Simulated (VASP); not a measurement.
# ZnNi (Pm-3m) in VASP: single point with LDA

Aim: the single point of ZnNi with LDA.

All numbers are computed with VASP 6.6.1; they aren't measurements. Logs are shortened: lines on timing, memory, paths and dates and some standing lists are left out, and cuts for length are marked.

### Step 1. The structure

It takes space group Pm-3m (No. 221, cubic). Conventional cell: a = 2.908 Å, b = 2.908 Å, c = 2.908 Å, α = 90.00°, β = 90.00°, γ = 90.00°. Zn (site symmetry m-3m) has 8 Ni at 2.52 Å as nearest neighbours. Ni (site symmetry m-3m) has 8 Zn at 2.52 Å as nearest neighbours.

### Step 2. Single point, LDA, collinear spin, typed start

INCAR reads:

```
  ALGO = Normal
  EDIFF = 1E-6
  ENCUT = 520
  GGA = CA
  ISIF = 2
  ISMEAR = -1
  ISPIN = 2
  LASPH = T
  LCHARG = F
  LMAXMIX = 4
  LORBIT = 11
  LREAL = F
  LWAVE = F
  MAGMOM = 0 1.5
  NBANDS = 22
  NELM = 150
  PREC = Accurate
  SIGMA = 0.05
```

KPOINTS reads:

```
k-points
0
Gamma
  13 13 13
```

POSCAR reads:

```
ZnNi
1.0
    2.9083000000      0.0000000000      0.0000000000
    0.0000000000      2.9083000000      0.0000000000
    0.0000000000      0.0000000000      2.9083000000
Zn Ni
1 1
Direct
    0.5000000000      0.5000000000      0.5000000000
    0.0000000000      0.0000000000      0.0000000000
```

Potentials or basis: VASP PAW LDA potentials, release 64 (Zn, Ni).

Command:

```console
$ cat potpaw_LDA.64/Zn/POTCAR potpaw_LDA.64/Ni/POTCAR > POTCAR
$ mpirun -np 1 vasp_std > vasp.out
```

OUTCAR:

```text
EDIFF = 1E-6
   ENCUT = 520
   GGA = CA
   ISIF = 2
   ISMEAR = -1
   ISPIN = 2
   LASPH = T
   LORBIT = 11
   LREAL = F
   NELM = 150
   PREC = Accurate

 ion  position               nearest neighbor table
   1  0.500  0.500  0.500-   2 2.52   2 2.52   2 2.52   2 2.52   2 2.52   2 2.52   2 2.52   2 2.52

   2  0.000  0.000  0.000-   1 2.52   1 2.52   1 2.52   1 2.52   1 2.52   1 2.52   1 2.52   1 2.52

  LATTYP: Found a simple cubic cell.
 ALAT       =     2.9083000000

  Lattice vectors:

 A1 = (   2.9083000000,   0.0000000000,   0.0000000000)
 A2 = (   0.0000000000,   2.9083000000,   0.0000000000)
 A3 = (   0.0000000000,   0.0000000000,   2.9083000000)

Analysis of symmetry for initial positions (statically):
=====================================================================
 Subroutine PRICEL returns:
 Original cell was already a primitive cell.

 Routine SETGRP: Setting up the symmetry group for a
 simple cubic supercell.

 Subroutine GETGRP returns: Found 48 space group operations
 (whereof 48 operations were pure point group operations)
 out of a pool of 48 trial point group operations.

The static configuration has the point symmetry O_h .

Analysis of symmetry for dynamics (positions and initial velocities):
=====================================================================
 Subroutine PRICEL returns:
 Original cell was already a primitive cell.

 Routine SETGRP: Setting up the symmetry group for a
 simple cubic supercell.

 Subroutine GETGRP returns: Found 48 space group operations
 (whereof 48 operations were pure point group operations)
 out of a pool of 48 trial point group operations.

The dynamic configuration has the point symmetry O_h .

Analysis of structural, dynamic, and magnetic symmetry:
=====================================================================
 Subroutine PRICEL returns:
 Original cell was already a primitive cell.

 Routine SETGRP: Setting up the symmetry group for a
 simple cubic supercell.

 Subroutine GETGRP returns: Found 48 space group operations
 (whereof 48 operations were pure point group operations)
 out of a pool of 48 trial point group operations.

The overall configuration has the point symmetry O_h .

 Subroutine INISYM returns: Found 48 space group operations
 (whereof 48 operations are pure point group operations),
 and found     1 'primitive' translations

----------------------------------------------------------------------------------------

                                     Primitive cell

  volume of cell :      24.5990

  direct lattice vectors                    reciprocal lattice vectors
     2.908300000  0.000000000  0.000000000     0.343843482  0.000000000  0.000000000
     0.000000000  2.908300000  0.000000000     0.000000000  0.343843482  0.000000000
     0.000000000  0.000000000  2.908300000     0.000000000  0.000000000  0.343843482

  length of vectors
     2.908300000  2.908300000  2.908300000     0.343843482  0.343843482  0.343843482

  position of ions in fractional coordinates (direct lattice)
     0.500000000  0.500000000  0.500000000
     0.000000000  0.000000000  0.000000000

  ion indices of the primitive-cell ions
   primitive index   ion index
                 1           1
                 2           2

----------------------------------------------------------------------------------------

 KPOINTS: k-points

Automatic generation of k-mesh.
 Grid dimensions read from file:
 generate k-points for:   13   13   13

 Generating k-lattice:

  Cartesian coordinates                     Fractional coordinates (reciprocal lattice)
     0.026449499  0.000000000  0.000000000     0.076923077  0.000000000  0.000000000
     0.000000000  0.026449499  0.000000000     0.000000000  0.076923077  0.000000000
     0.000000000  0.000000000  0.026449499     0.000000000  0.000000000  0.076923077

  Length of vectors
     0.026449499  0.026449499  0.026449499

  Shift w.r.t. Gamma in fractional coordinates (k-lattice)
     0.000000000  0.000000000  0.000000000

 Subroutine IBZKPT returns following result:
 ===========================================

 Found     84 irreducible k-points:

 Following reciprocal coordinates:
            Coordinates               Weight
  0.000000  0.000000  0.000000      1.000000
  0.076923  0.000000  0.000000      6.000000
  0.153846  0.000000  0.000000      6.000000
  0.230769  0.000000  0.000000      6.000000
  0.307692  0.000000  0.000000      6.000000
  0.384615  0.000000  0.000000      6.000000
[... 16 lines left out ...]
  0.307692  0.307692  0.000000     12.000000
  0.384615  0.307692  0.000000     24.000000
 [... further k-points ...]
   k-points           NKPTS =     84   k-points in BZ     NKDIM =     84   number of bands    NBANDS=     22
   number of dos      NEDOS =    301   number of ions     NIONS =      2
   total plane-waves  NPLWV =  13824
   dimension x,y,z NGX =    24 NGY =   24 NGZ =   24
   dimension x,y,z NGXF=    48 NGYF=   48 NGZF=   48
   ions per type =               1   1
   NGX,Y,Z   is equivalent  to a cutoff of  13.72, 13.72, 13.72 a.u.
   NGXF,Y,Z  is equivalent  to a cutoff of  27.44, 27.44, 27.44 a.u.
 SYSTEM =  unknown system
   PREC   = accura    normal or accurate (medium, high low for compatibility)
   ISTART =      0    job   : 0-new  1-cont  2-samecut
   ICHARG =      2    charge: 1-file 2-atom 10-const
   ISPIN  =      2    spin polarized calculation?
   LNONCOLLINEAR =      F non collinear calculations
   LSORBIT =      F    spin-orbit coupling
   LASPH  =      T    aspherical Exc in radial PAW
   ENCUT  =  520.0 eV  38.22 Ry    6.18 a.u.   5.41  5.41  5.41*2*pi/ulx,y,z
   NELM   =    150;   NELMIN=  2; NELMDL= -5     # of ELM steps
   EDIFF  = 0.1E-05   stopping-criterion for ELM
   LREAL  =      F    real-space projection
   EDIFFG = 0.1E-04   stopping-criterion for IOM
   NSW    =      0    number of steps for IOM
   IBRION =     -1    ionic relax: 0-MD 1-quasi-New 2-CG
   NFREE  =      0    steps in history (QN), initial steepest desc. (CG)
   ISIF   =      2    stress and relaxation
   ISYM   =      2    0-nonsym 1-usesym 2-fastsym
   POTIM  = 0.5000    time-step for ionic-motion
   TEBEG  =    0.0;   TEEND  =   0.0 temperature during run
   PSTRESS=    0.0 pullay stress
   NELECT =      22.0000    total number of electrons
   NUPDOWN=      -1.0000    fix difference up-down
   EMIN   =  10.00;   EMAX   =-10.00  energy-range for DOS
   EFERMI =   0.00;   METHOD = LEGACY
   ISMEAR =    -1;   SIGMA  =   0.05  broadening in eV -4-tet -1-fermi 0-gaus
   EFERMI_NEDOS =   21; number of points for ismear=-14 and -15
   IALGO  =     38    algorithm
   IMIX   =      4    mixing-type and parameters
     AMIX     =   0.40;   BMIX     =  1.00
     AMIX_MAG =   1.60;   BMIX_MAG =  1.00
  volume/ion in A,a.u.               =      12.30        83.00
  Fermi-wavevector in a.u.,A,eV,Ry     =   1.577284  2.980634 33.848905  2.487824
  Thomas-Fermi vector in A             =   2.677989
   LORBIT       =     11    0 simple, 1 ext, 2 COOP (PROOUT), +10 PAW based schemes
   GGA     = CA    functional components
   LHFCALC =     F    Hartree Fock is set to
   AEXX    =    0.0000 exact exchange contribution
   IVDW    =     0    specifies the selected vdW correction
   LEPSILON=     F    determine dielectric tensor
   LRPA    =     F    only Hartree local field effects (RPA)
 spin polarized calculation
  energy-cutoff  :      520.00
  volume of cell :       24.60
 maximum number of plane-waves:       691
 NGX is ok and might be reduce to    24
   NGX = 11   NGY = 11   NGZ = 11

 number of electron      21.9999999 magnetization      -0.0003458

 number of electron      21.9999999 magnetization       0.0001719

 Free energy of the ion-electron system (eV)
  ---------------------------------------------------
  ext. energy  EPLUGINS =         0.00000000
  ---------------------------------------------------
  free energy    TOTEN  =        -8.90973782 eV

  energy without entropy =       -8.89827581  energy(sigma->0) =       -8.90400682

 E-fermi :   5.6127     XC(G=0): -12.9680

 val. band max:        5.6076015554   @ k =   0.4615   0.3846   0.0769
 cond. band min:       5.6276421765   @ k =   0.4615   0.1538   0.1538
 fundamental gap:      0.0200406211
 Fermi energy:         5.6127072733

 spin component 1

 k-point     1 :       0.0000    0.0000    0.0000
  band No.  band energies     occupation
      1      -4.2692      1.00000
      2      -1.9224      1.00000
      3      -1.9224      1.00000
      4      -1.1880      1.00000
      5      -1.1880      1.00000
      6      -1.1880      1.00000
[... 14 lines left out ...]
     21      32.0216      0.00000
     22      32.0216      0.00000

 k-point     2 :       0.0769    0.0000    0.0000
  band No.  band energies     occupation
      1      -4.1588      1.00000
      2      -1.9098      1.00000
      3      -1.8974      1.00000
      4      -1.1984      1.00000
      5      -1.1984      1.00000
      6      -1.1834      1.00000
[... 14 lines left out ...]
     21      30.6473      0.00000
     22      31.2655      0.00000

 k-point     3 :       0.1538    0.0000    0.0000
  band No.  band energies     occupation
      1      -3.8327      1.00000
      2      -1.8748      1.00000
      3      -1.8239      1.00000
      4      -1.2270      1.00000
      5      -1.2270      1.00000
      6      -1.1708      1.00000
[... 14 lines left out ...]
     21      28.7120      0.00000
     22      31.3806      0.00000
[... 476 lines left out ...]
 k-point    23 :       0.3077    0.3077    0.0000
  band No.  band energies     occupation
      1      -1.9869      1.00000
      2      -1.7533      1.00000
      3      -1.3690      1.00000
      4      -1.3066      1.00000
      5      -1.2983      1.00000
      6      -0.4137      1.00000
[... 14 lines left out ...]
     21      28.8312      0.00000
     22      30.3716      0.00000

 k-point    24 :       0.3846    0.3077    0.0000
  band No.  band energies     occupation
      1      -1.9428      1.00000
      2      -1.7784      1.00000
      3      -1.4027      1.00000
      4      -1.3383      1.00000
      5      -1.2008      1.00000
      6       0.3531      1.00000
[... 14 lines left out ...]
     21      30.1352      0.00000
     22      30.4982      0.00000

 [... further k-points ...]

 spin component 2

 k-point     1 :       0.0000    0.0000    0.0000
  band No.  band energies     occupation
      1      -4.2691      1.00000
      2      -1.9223      1.00000
      3      -1.9223      1.00000
      4      -1.1880      1.00000
      5      -1.1880      1.00000
      6      -1.1880      1.00000
[... 14 lines left out ...]
     21      32.0216      0.00000
     22      32.0216      0.00000

 k-point     2 :       0.0769    0.0000    0.0000
  band No.  band energies     occupation
      1      -4.1587      1.00000
      2      -1.9098      1.00000
      3      -1.8974      1.00000
      4      -1.1984      1.00000
      5      -1.1984      1.00000
      6      -1.1834      1.00000
[... 14 lines left out ...]
     21      30.6473      0.00000
     22      31.2655      0.00000

 k-point     3 :       0.1538    0.0000    0.0000
  band No.  band energies     occupation
      1      -3.8326      1.00000
      2      -1.8748      1.00000
      3      -1.8239      1.00000
      4      -1.2270      1.00000
      5      -1.2270      1.00000
      6      -1.1708      1.00000
[... 14 lines left out ...]
     21      28.7120      0.00000
     22      31.3807      0.00000
[... 476 lines left out ...]
 k-point    23 :       0.3077    0.3077    0.0000
  band No.  band energies     occupation
      1      -1.9869      1.00000
      2      -1.7533      1.00000
      3      -1.3690      1.00000
      4      -1.3066      1.00000
      5      -1.2983      1.00000
      6      -0.4137      1.00000
[... 14 lines left out ...]
     21      28.8312      0.00000
     22      30.3716      0.00000

 k-point    24 :       0.3846    0.3077    0.0000
  band No.  band energies     occupation
      1      -1.9428      1.00000
      2      -1.7784      1.00000
      3      -1.4027      1.00000
      4      -1.3383      1.00000
      5      -1.2008      1.00000
      6       0.3532      1.00000
[... 14 lines left out ...]
     21      30.1353      0.00000
     22      30.4982      0.00000

 [... further k-points ...]
[... 5 lines left out ...]
  --------------------------------------------------------------------------------------
  -------------------------------------------------------------------------------------
  Total       -2.3125924     -2.3125924     -2.3125924     -0.0000000     -0.0000000     -0.0000000
  in kB     -150.6232702   -150.6232702   -150.6232702     -0.0000000     -0.0000000     -0.0000000
  external PRESSURE =    -150.6232702 kB  Pullay stress =       0.0000000 kB

 VOLUME and BASIS-vectors are now :
 -----------------------------------------------------------------------------
  energy-cutoff  :      520.00
  volume of cell :       24.60
      direct lattice vectors                 reciprocal lattice vectors
     2.908300000  0.000000000  0.000000000     0.343843482  0.000000000  0.000000000
     0.000000000  2.908300000  0.000000000     0.000000000  0.343843482  0.000000000
     0.000000000  0.000000000  2.908300000     0.000000000  0.000000000  0.343843482

 POSITION                                       TOTAL-FORCE (eV/Angst)
 -----------------------------------------------------------------------------------
      1.45415      1.45415      1.45415         0.000000      0.000000      0.000000
      0.00000      0.00000      0.00000         0.000000      0.000000      0.000000
 -----------------------------------------------------------------------------------
    total drift:                                0.000000      0.000000     -0.000000

  FREE ENERGIE OF THE ION-ELECTRON SYSTEM (eV)
  ---------------------------------------------------
  free  energy   TOTEN  =        -8.9097378225 eV

  energy  without entropy=       -8.8982758089  energy(sigma->0) =       -8.90400682

 total charge

# of ion       s       p       d       tot
------------------------------------------
    1        0.607   0.538   9.747  10.892
    2        0.416   0.403   8.441   9.260
--------------------------------------------------
tot          1.023   0.941  18.188  20.152

 magnetization (x)

# of ion       s       p       d       tot
------------------------------------------
    1       -0.000   0.000  -0.000  -0.000
    2        0.000   0.000   0.000   0.000
--------------------------------------------------
tot          0.000   0.000   0.000   0.000
```

It took 32 s on 1 thread of Intel Xeon Platinum 8559C (Emerald Rapids), shared host; peak memory 0.18 GiB.

Results:

```
Free energy                                           : -8.9097 eV
Pressure                                              : -15.1 GPa
Band gap on the k mesh                                : none (metal or under the smearing width)
Net moment                                            : 0.00 μB per cell
Valence electrons inside the program's atomic spheres : Zn 10.89; Ni 9.26
```

Caveat: the starting moments collapsed, and a magnetic state may lie lower; so large a pressure means that the cell lies far from this level's equilibrium, or that cutoff or potentials fall short.
